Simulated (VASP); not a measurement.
# Ge2W (I4/mmm) in VASP: single point with r2SCAN

Aim: the single point of Ge2W with r2SCAN.

All numbers are computed with VASP 6.6.1; they aren't measurements. Logs are shortened: lines on timing, memory, paths and dates and some standing lists are left out, and cuts for length are marked.

## Step 1: The cell of the first run

The structure is tetragonal, space group I4/mmm (No. 139). The conventional cell has a = 3.289 Å, b = 3.289 Å, c = 8.100 Å, α = 90.00°, β = 90.00°, γ = 90.00°. Within 3.5 Å of Ge (site symmetry 4mm) lie 9 Ge at 2.64 to 3.29 Å and 5 W at 2.67 to 2.73 Å. Within 3.5 Å of W (site symmetry 4/mmm) lie 10 Ge at 2.67 to 2.73 Å and 4 W at 3.29 Å.

## Step 2: Single point, r2SCAN (14.61 Å³/atom)

Input file POSCAR:

```
Ge2W
1.0
   -1.6445278378      1.6445278378      4.0502385749
    1.6445278378     -1.6445278378      4.0502385749
    1.6445278378      1.6445278378     -4.0502385749
Ge W
2 1
Direct
    0.3371379035      0.3371379035      0.0000000000
    0.6628620965      0.6628620965      0.0000000000
    0.0000000000      0.0000000000      0.0000000000
```

Input file INCAR.step1:

```
SYSTEM = Ge2W
ALGO = Normal
EDIFF = 1E-4
ENCUT = 520
GGA = PE
ISMEAR = 0
LASPH = .TRUE.
LCHARG = .FALSE.
LREAL = .FALSE.
LWAVE = .TRUE.
NBANDS = 28
NELM = 80
PREC = Accurate
SIGMA = 0.1
```

Input file INCAR.step2:

```
SYSTEM = Ge2W
ALGO = Normal
EDIFF = 1E-6
ENCUT = 520
ISIF = 2
ISMEAR = 0
ISTART = 1
LASPH = .TRUE.
LCHARG = .FALSE.
LMIXTAU = .TRUE.
LREAL = .FALSE.
LWAVE = .FALSE.
METAGGA = R2SCAN
NBANDS = 28
NELM = 80
PREC = Accurate
SIGMA = 0.1
```

Input file KPOINTS:

```
k-points
0
G
  18 18 18
  0 0 0
```

Potentials or basis: VASP PAW PBE potentials, release 64 (Ge_d, W_sv).

On the command line:

```
cat potpaw_PBE.64/Ge_d/POTCAR potpaw_PBE.64/W_sv/POTCAR > POTCAR
cp INCAR.step1 INCAR
mpirun -np 1 vasp_std > vasp.out
cp INCAR.step2 INCAR
mpirun -np 1 vasp_std > vasp.out
```

OUTCAR:

```text
SYSTEM = Ge2W
   EDIFF = 1E-6
   ENCUT = 520
   ISIF = 2
   ISMEAR = 0
   ISTART = 1
   LASPH = .TRUE.
   LREAL = .FALSE.
   METAGGA = R2SCAN
   NELM = 80
   PREC = Accurate

 ion  position               nearest neighbor table
   1  0.337  0.337  0.000-   2 2.64   3 2.67   3 2.67   3 2.67   3 2.67   2 2.72   2 2.72   2 2.72
                             2 2.72   3 2.73
   2  0.663  0.663  0.000-   1 2.64   3 2.67   3 2.67   3 2.67   3 2.67   1 2.72   1 2.72   1 2.72
                             1 2.72   3 2.73
   3  0.000  0.000  0.000-   2 2.67   1 2.67   2 2.67   1 2.67   2 2.67   1 2.67   1 2.67   2 2.67
                             1 2.73   2 2.73

  LATTYP: Found a body centered tetragonal cell.
 ALAT       =     3.2890556756
 C/A-ratio  =     2.4628580203

  Lattice vectors:

 A1 = (  -1.6445278378,   1.6445278378,   4.0502385749)
 A2 = (   1.6445278378,  -1.6445278378,   4.0502385749)
 A3 = (   1.6445278378,   1.6445278378,  -4.0502385749)

Analysis of symmetry for initial positions (statically):
=====================================================================
 Subroutine PRICEL returns:
 Original cell was already a primitive cell.

 Routine SETGRP: Setting up the symmetry group for a
 body centered tetragonal supercell.

 Subroutine GETGRP returns: Found 16 space group operations
 (whereof 16 operations were pure point group operations)
 out of a pool of 16 trial point group operations.

The static configuration has the point symmetry D_4h.

Analysis of symmetry for dynamics (positions and initial velocities):
=====================================================================
 Subroutine PRICEL returns:
 Original cell was already a primitive cell.

 Routine SETGRP: Setting up the symmetry group for a
 body centered tetragonal supercell.

 Subroutine GETGRP returns: Found 16 space group operations
 (whereof 16 operations were pure point group operations)
 out of a pool of 16 trial point group operations.

The dynamic configuration has the point symmetry D_4h.

 Subroutine INISYM returns: Found 16 space group operations
 (whereof 16 operations are pure point group operations),
 and found     1 'primitive' translations

----------------------------------------------------------------------------------------

                                     Primitive cell

  volume of cell :      43.8150

  direct lattice vectors                    reciprocal lattice vectors
    -1.644527838  1.644527838  4.050238575     0.000000000  0.304038636  0.123449518
     1.644527838 -1.644527838  4.050238575     0.304038636  0.000000000  0.123449518
     1.644527838  1.644527838 -4.050238575     0.304038636  0.304038636  0.000000000

  length of vectors
     4.670479219  4.670479219  4.670479219     0.328145205  0.328145205  0.429975562

  position of ions in fractional coordinates (direct lattice)
     0.337137904  0.337137904  0.000000000
     0.662862096  0.662862096  0.000000000
     0.000000000  0.000000000  0.000000000

  ion indices of the primitive-cell ions
   primitive index   ion index
                 1           1
                 2           2
                 3           3

----------------------------------------------------------------------------------------

 KPOINTS: k-points

Automatic generation of k-mesh.
 Grid dimensions read from file:
 generate k-points for:   18   18   18

 Generating k-lattice:

  Cartesian coordinates                     Fractional coordinates (reciprocal lattice)
     0.000000000  0.016891035  0.006858307     0.055555556 -0.000000000  0.000000000
     0.016891035  0.000000000  0.006858307    -0.000000000  0.055555556  0.000000000
     0.016891035  0.016891035  0.000000000     0.000000000  0.000000000  0.055555556

  Length of vectors
     0.018230289  0.018230289  0.023887531

  Shift w.r.t. Gamma in fractional coordinates (k-lattice)
     0.000000000  0.000000000  0.000000000

 Subroutine IBZKPT returns following result:
 ===========================================

 Found    480 irreducible k-points:

 Following reciprocal coordinates:
            Coordinates               Weight
  0.000000  0.000000  0.000000      1.000000
  0.055556  0.000000 -0.000000      8.000000
  0.111111  0.000000 -0.000000      8.000000
  0.166667  0.000000  0.000000      8.000000
  0.222222  0.000000 -0.000000      8.000000
  0.277778  0.000000  0.000000      8.000000
[... 16 lines left out ...]
 -0.277778  0.055556 -0.000000     16.000000
 -0.222222  0.055556  0.000000     16.000000
 [... further k-points ...]
   k-points           NKPTS =    480   k-points in BZ     NKDIM =    480   number of bands    NBANDS=     28
   number of dos      NEDOS =    301   number of ions     NIONS =      3
   total plane-waves  NPLWV =  46656
   dimension x,y,z NGX =    36 NGY =   36 NGZ =   36
   dimension x,y,z NGXF=    72 NGYF=   72 NGZF=   72
   ions per type =               2   1
   NGX,Y,Z   is equivalent  to a cutoff of  12.81, 12.81, 12.81 a.u.
   NGXF,Y,Z  is equivalent  to a cutoff of  25.63, 25.63, 25.63 a.u.
 SYSTEM =  Ge2W
   PREC   = accura    normal or accurate (medium, high low for compatibility)
   ISTART =      1    job   : 0-new  1-cont  2-samecut
   ICHARG =      0    charge: 1-file 2-atom 10-const
   ISPIN  =      1    spin polarized calculation?
   LNONCOLLINEAR =      F non collinear calculations
   LSORBIT =      F    spin-orbit coupling
   LASPH  =      T    aspherical Exc in radial PAW
   ENCUT  =  520.0 eV  38.22 Ry    6.18 a.u.   8.68  8.68  8.68*2*pi/ulx,y,z
   NELM   =     80;   NELMIN=  2; NELMDL=  0     # of ELM steps
   EDIFF  = 0.1E-05   stopping-criterion for ELM
   LREAL  =      F    real-space projection
   EDIFFG = 0.1E-04   stopping-criterion for IOM
   NSW    =      0    number of steps for IOM
   IBRION =     -1    ionic relax: 0-MD 1-quasi-New 2-CG
   NFREE  =      0    steps in history (QN), initial steepest desc. (CG)
   ISIF   =      2    stress and relaxation
   ISYM   =      2    0-nonsym 1-usesym 2-fastsym
   POTIM  = 0.5000    time-step for ionic-motion
   TEBEG  =    0.0;   TEEND  =   0.0 temperature during run
   PSTRESS=    0.0 pullay stress
   NELECT =      42.0000    total number of electrons
   NUPDOWN=      -1.0000    fix difference up-down
   EMIN   =  10.00;   EMAX   =-10.00  energy-range for DOS
   EFERMI =   0.00;   METHOD = LEGACY
   ISMEAR =     0;   SIGMA  =   0.10  broadening in eV -4-tet -1-fermi 0-gaus
   EFERMI_NEDOS =   21; number of points for ismear=-14 and -15
   IALGO  =     38    algorithm
   IMIX   =      4    mixing-type and parameters
     AMIX     =   0.40;   BMIX     =  1.00
     AMIX_MAG =   1.60;   BMIX_MAG =  1.00
  volume/ion in A,a.u.               =      14.61        98.56
  Fermi-wavevector in a.u.,A,eV,Ry     =   1.614174  3.050346 35.450748  2.605556
  Thomas-Fermi vector in A             =   2.709125
   LORBIT       =      0    0 simple, 1 ext, 2 COOP (PROOUT), +10 PAW based schemes
   METAGGA = R2SCAN    functional components
   LHFCALC =     F    Hartree Fock is set to
   AEXX    =    0.0000 exact exchange contribution
   IVDW    =     0    specifies the selected vdW correction
   LEPSILON=     F    determine dielectric tensor
   LRPA    =     F    only Hartree local field effects (RPA)
 non-spin polarized calculation
 Gauss-broadening in eV      SIGMA  =   0.10
  energy-cutoff  :      520.00
  volume of cell :       43.82
 maximum number of plane-waves:      1203
   NGX = 17   NGY = 17   NGZ = 17

 number of electron      42.0000005 magnetization

 Free energy of the ion-electron system (eV)
  ---------------------------------------------------
  ext. energy  EPLUGINS =         0.00000000
  ---------------------------------------------------
  free energy    TOTEN  =       -78.70482982 eV

  energy without entropy =      -78.70232445  energy(sigma->0) =      -78.70357714

 E-fermi :  10.6560     XC(G=0): -14.5169

 val. band max:       10.6462008425   @ k =  -0.3333   0.3333   0.3333
 cond. band min:      10.6642805694   @ k =  -0.3889  -0.4444   0.3889
 fundamental gap:      0.0180797269
 Fermi energy:        10.6559924750

 k-point     1 :       0.0000    0.0000    0.0000
  band No.  band energies     occupation
      1     -65.2974      2.00000
      2     -28.9105      2.00000
      3     -28.8868      2.00000
      4     -28.8868      2.00000
      5     -15.0281      2.00000
      6     -15.0202      2.00000
[... 20 lines left out ...]
     27      16.4132      0.00000
     28      16.4132      0.00000

 k-point     2 :       0.0556    0.0000   -0.0000
  band No.  band energies     occupation
      1     -65.2972      2.00000
      2     -28.9100      2.00000
      3     -28.8923      2.00000
      4     -28.8863      2.00000
      5     -15.0284      2.00000
      6     -15.0191      2.00000
[... 20 lines left out ...]
     27      16.4231      0.00000
     28      16.9146      0.00000

 k-point     3 :       0.1111    0.0000   -0.0000
  band No.  band energies     occupation
      1     -65.2966      2.00000
      2     -28.9089      2.00000
      3     -28.9081      2.00000
      4     -28.8848      2.00000
      5     -15.0294      2.00000
      6     -15.0162      2.00000
[... 20 lines left out ...]
     27      16.5010      0.00000
     28      17.8877      0.00000

 k-point     4 :       0.1667    0.0000    0.0000
  band No.  band energies     occupation
      1     -65.2958      2.00000
      2     -28.9327      2.00000
      3     -28.9065      2.00000
      4     -28.8826      2.00000
      5     -15.0315      2.00000
      6     -15.0140      2.00000
[... 20 lines left out ...]
     27      16.8035      0.00000
     28      19.0616      0.00000

 k-point     5 :       0.2222    0.0000   -0.0000
  band No.  band energies     occupation
      1     -65.2948      2.00000
      2     -28.9625      2.00000
      3     -28.9038      2.00000
      4     -28.8799      2.00000
      5     -15.0348      2.00000
      6     -15.0185      2.00000
[... 20 lines left out ...]
     27      17.3518      0.00000
     28      20.3033      0.00000

 k-point     6 :       0.2778    0.0000    0.0000
  band No.  band energies     occupation
      1     -65.2937      2.00000
      2     -28.9940      2.00000
      3     -28.9010      2.00000
      4     -28.8770      2.00000
      5     -15.0397      2.00000
      6     -15.0252      2.00000
[... 463 lines left out ...]
      5     -15.0533      2.00000
      6     -15.0320      2.00000
[... 20 lines left out ...]
     27      18.6398      0.00000
     28      19.6242      0.00000

 k-point    22 :      -0.3333    0.0556    0.0000
  band No.  band energies     occupation
      1     -65.2925      2.00000
      2     -29.0227      2.00000
      3     -28.8975      2.00000
      4     -28.8796      2.00000
      5     -15.0484      2.00000
      6     -15.0261      2.00000
[... 20 lines left out ...]
     27      18.4349      0.00000
     28      19.9516      0.00000

 k-point    23 :      -0.2778    0.0556   -0.0000
  band No.  band energies     occupation
      1     -65.2935      2.00000
      2     -28.9933      2.00000
      3     -28.9001      2.00000
      4     -28.8824      2.00000
      5     -15.0430      2.00000
      6     -15.0193      2.00000
[... 20 lines left out ...]
     27      17.7719      0.00000
     28      20.2888      0.00000

 k-point    24 :      -0.2222    0.0556    0.0000
  band No.  band energies     occupation
      1     -65.2946      2.00000
      2     -28.9619      2.00000
      3     -28.9029      2.00000
      4     -28.8853      2.00000
      5     -15.0379      2.00000
      6     -15.0126      2.00000
[... 20 lines left out ...]
     27      17.1710      0.00000
     28      20.4770      0.00000

 [... further k-points ...]

------------------------ aborting loop because EDIFF is reached ----------------------------------------

  FORCE on cell =-STRESS in cart. coord.  units (eV):
  Direction    XX          YY          ZZ          XY          YZ          ZX
  --------------------------------------------------------------------------------------
  -------------------------------------------------------------------------------------
  Total        1.7646501      1.7646501      1.7633760      0.0000000      0.0000000      0.0000000
  in kB       64.5276903     64.5276903     64.4811036      0.0000000      0.0000000      0.0000000
  external PRESSURE =      64.5121614 kB  Pullay stress =       0.0000000 kB

 VOLUME and BASIS-vectors are now :
 -----------------------------------------------------------------------------
  energy-cutoff  :      520.00
  volume of cell :       43.82
      direct lattice vectors                 reciprocal lattice vectors
    -1.644527838  1.644527838  4.050238575     0.000000000  0.304038636  0.123449518
     1.644527838 -1.644527838  4.050238575     0.304038636  0.000000000  0.123449518
     1.644527838  1.644527838 -4.050238575     0.304038636  0.304038636  0.000000000

 POSITION                                       TOTAL-FORCE (eV/Angst)
 -----------------------------------------------------------------------------------
      0.00000      0.00000      2.73098        -0.000000     -0.000000     -0.016553
      0.00000      0.00000      5.36950         0.000000      0.000000      0.016553
      0.00000      0.00000      0.00000         0.000000      0.000000      0.000000
 -----------------------------------------------------------------------------------
    total drift:                                0.000000     -0.000000     -0.000000

  FREE ENERGIE OF THE ION-ELECTRON SYSTEM (eV)
  ---------------------------------------------------
  free  energy   TOTEN  =       -78.7048298240 eV

  energy  without entropy=      -78.7023244542  energy(sigma->0) =      -78.70357714
```

It took 53 min on 1 thread of Oxide Virtual Turin-like, shared host; peak memory 0.6 GiB.

Results:

| Property | Result |
| --- | --- |
| Free energy | -78.7048 eV |
| Pressure | 6.5 GPa |
| Largest force | 0.017 eV/Å |
| Band gap on the k mesh | zero (bands 21 and 22 overlap by 1.28 eV) |

Forces on the atoms (eV/Å):
```
Ge   0.000  0.000 -0.017
Ge   0.000  0.000  0.017
W    0.000  0.000  0.000
```

Caveat: the cell stands under pressure; the PAW data sets were made with another functional, which shifts forces and pressure a little; spin-orbit coupling is left out, which moves the levels of the heavy elements.
